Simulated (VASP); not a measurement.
Here is a VASP 6.6.1 calculation.

INCAR

```
PREC = Accurate ; ENCUT = 520
EDIFF = 1E-7 ; ISMEAR = 1
SIGMA = 0.1 ; LREAL = F
LASPH = T ; NELM = 120
ALGO = Normal ; ISIF = 2
LWAVE = F ; LCHARG = F
MAGMOM = 0 0 0 3.242 0.099 0.208 ; LORBIT = 11
LSORBIT = T ; GGA_COMPAT = F
LORBMOM = T ; LMAXMIX = 4
GGA = B5 ; ALDAX = 1.0
AGGAX = 1.0 ; AGGAC = 1.0
ALDAC = 0.0 ; IVDW = 11
VDW_S6 = 1.0 ; VDW_S8 = 1.682
VDW_SR = 1.094 ; VDW_SR8 = 1.0
NBANDS = 36
```

The input KPOINTS:

```
regular mesh
0
Gamma
  6 6 6
```

The input POSCAR:

```
MnAu
1.0
    3.0739431427      0.0000000000      0.0000000000
    0.0000000000      3.0739431427      0.0000000000
    0.0000000000      0.0000000000      3.0739431427
Au Mn
1 1
Cartesian
    0.0000000000      0.0000000000      0.0000000000
    1.5369715714      1.5369715714      1.5369715714
```

File KPOINTS_OPT:

```
path GXMGRX,MR
20
line-mode
reciprocal
 0.0000000000  0.0000000000  0.0000000000  G
 0.0000000000  0.5000000000  0.0000000000  X

 0.0000000000  0.5000000000  0.0000000000  X
 0.5000000000  0.5000000000  0.0000000000  M

 0.5000000000  0.5000000000  0.0000000000  M
 0.0000000000  0.0000000000  0.0000000000  G

 0.0000000000  0.0000000000  0.0000000000  G
 0.5000000000  0.5000000000  0.5000000000  R

 0.5000000000  0.5000000000  0.5000000000  R
 0.0000000000  0.5000000000  0.0000000000  X

 0.5000000000  0.5000000000  0.0000000000  M
 0.5000000000  0.5000000000  0.5000000000  R
```

Potentials or basis: VASP PAW PBE potentials, release 64 (Au, Mn_pv).

Run with:

```bash
$ cat potpaw_PBE.64/Au/POTCAR potpaw_PBE.64/Mn_pv/POTCAR > POTCAR
$ mpirun -np 1 vasp_ncl > vasp.out
```

**Question.** Predict the dispersion energy per atom.

**Answer.** -1.015 eV.

**Question.** Estimate the pressure.

**Answer.** 20.3 GPa.

Stress tensor (GPa, compression positive):
```
20.18  0.00  0.00
 0.00 20.40  0.00
 0.00  0.00 20.40
```

Caveat: the PAW data sets were made with another functional, which shifts forces and pressure a little.

Timing: the BLYP+D3 band structure with spin-orbit coupling behind this (2 atoms in its input) took 15 min on one MPI rank of AMD EPYC 7R13 (Zen 3). The host was shared, so the time is rough.
